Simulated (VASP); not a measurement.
A run of VASP 6.6.1 is set up as follows.

The input INCAR:

```
SYSTEM = Si
ALGO = Normal ; EDIFF = 1E-6
ENCUT = 520 ; GGA = RE
ISIF = 2 ; ISMEAR = -1
IVDW = 13 ; LASPH = .TRUE.
LCHARG = .FALSE. ; LREAL = .FALSE.
LWAVE = .FALSE. ; NBANDS = 11
NELM = 80 ; PREC = Accurate
SIGMA = 0.05
```

File KPOINTS:

```
k-points
0
G
  8 8 8
  0 0 0
```

Contents of POSCAR:

```
Si
1.0
    0.0000000000      2.6850649043      2.6850649043
    2.6850649043      0.0000000000      2.6850649043
    2.6850649043      2.6850649043      0.0000000000
Si
2
Direct
    0.5000000000      0.5000000000      0.5000000000
    0.7500000000      0.7500000000      0.7500000000
```

Potentials or basis: VASP PAW PBE potentials, release 64 (Si).

The run is started by

```bash
$ cat potpaw_PBE.64/Si/POTCAR > POTCAR
$ mpirun -np 1 vasp_std > vasp.out
```

Problem. What does it give for the pressure?

Solution. 1.2 GPa.

Problem. Estimate the band gap on the k mesh.

Solution. 0.59 eV, indirect (least direct gap 2.58 eV).

Caveat: the PAW data sets were made with another functional, which shifts forces and pressure a little. As with any semilocal functional, this revPBE gap is likely too small.

Run time: the revPBE+D4 single point behind this (2 atoms in its input) took 5 s of wall time on one MPI rank of Intel Xeon 6975P-C (Granite Rapids). The host was shared with other jobs.
